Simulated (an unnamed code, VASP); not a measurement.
## One calculation of HgPt, two programs

```
Hg Pt
1.0
     2.97100    0.00000    0.00000
     0.00000    2.97100    0.00000
     0.00000    0.00000    3.82500
Hg Pt
1 1
Direct
  0.95500 0.95500 0.95500
  0.54500 0.54500 0.54500
```

Change from the starting cell: shortest bond scaled by 0.82, LAPW.

Alike in both runs: task single point; functional LDA; k mesh 10 × 10 × 8; occupations fermi-dirac, width 0.05 eV; no spin polarisation.

```csv
,VASP,unnamed code
version,VASP 6.6.1,unnamed code
potentials or method,"VASP PAW LDA potentials, release 64 (Hg, Pt), cutoff 520 eV","all-electron LAPW, scalar-relativistic"
```

|  | VASP | unnamed code | unnamed code less VASP |
| --- | --- | --- | --- |
| pressure (GPa) | 25.6 | 22.5 | -3.03 |
| largest component of the traceless stress (GPa) | 18.38 | 17.52 | -0.855 |
| rms of the force components (eV/Å) | 3.898 | 3.694 | -0.2037 |

Atom by atom the forces differ by 0.204 eV/Å (rms over components). The unnamed code ran all-electron here, so the differences hold the error of VASP's frozen core and of both bases.

Caveats: so large a pressure means that the cell lies far from this level's equilibrium, or that cutoff or potentials fall short (VASP); forces of over 1 eV/Å show positions far from the minimum, so gaps and moduli don't describe the material at rest. The runs have no spin-orbit coupling, so splittings on Hg, Pt are missing.

Cost of the runs:

|  | VASP | unnamed code |
| --- | --- | --- |
| wall time | not given | 6.4 min |
| run on | 1 core | 1 thread |
| processor | Intel Xeon Platinum 8375C (Ice Lake) | Arm Neoverse V1 |
| launch command | `mpirun -np 1 vasp_std > vasp.out` | `dft run input.yaml --threads 1 --pin off --max-ram 2048MiB --backend cpu --events-out ev --progress --plain --runs-dir out` |

Each run was timed once on a host shared with other jobs, which can slow it. A run may also have computed things that aren't shown. The unnamed code was a development build. These times show the scale of the cost.
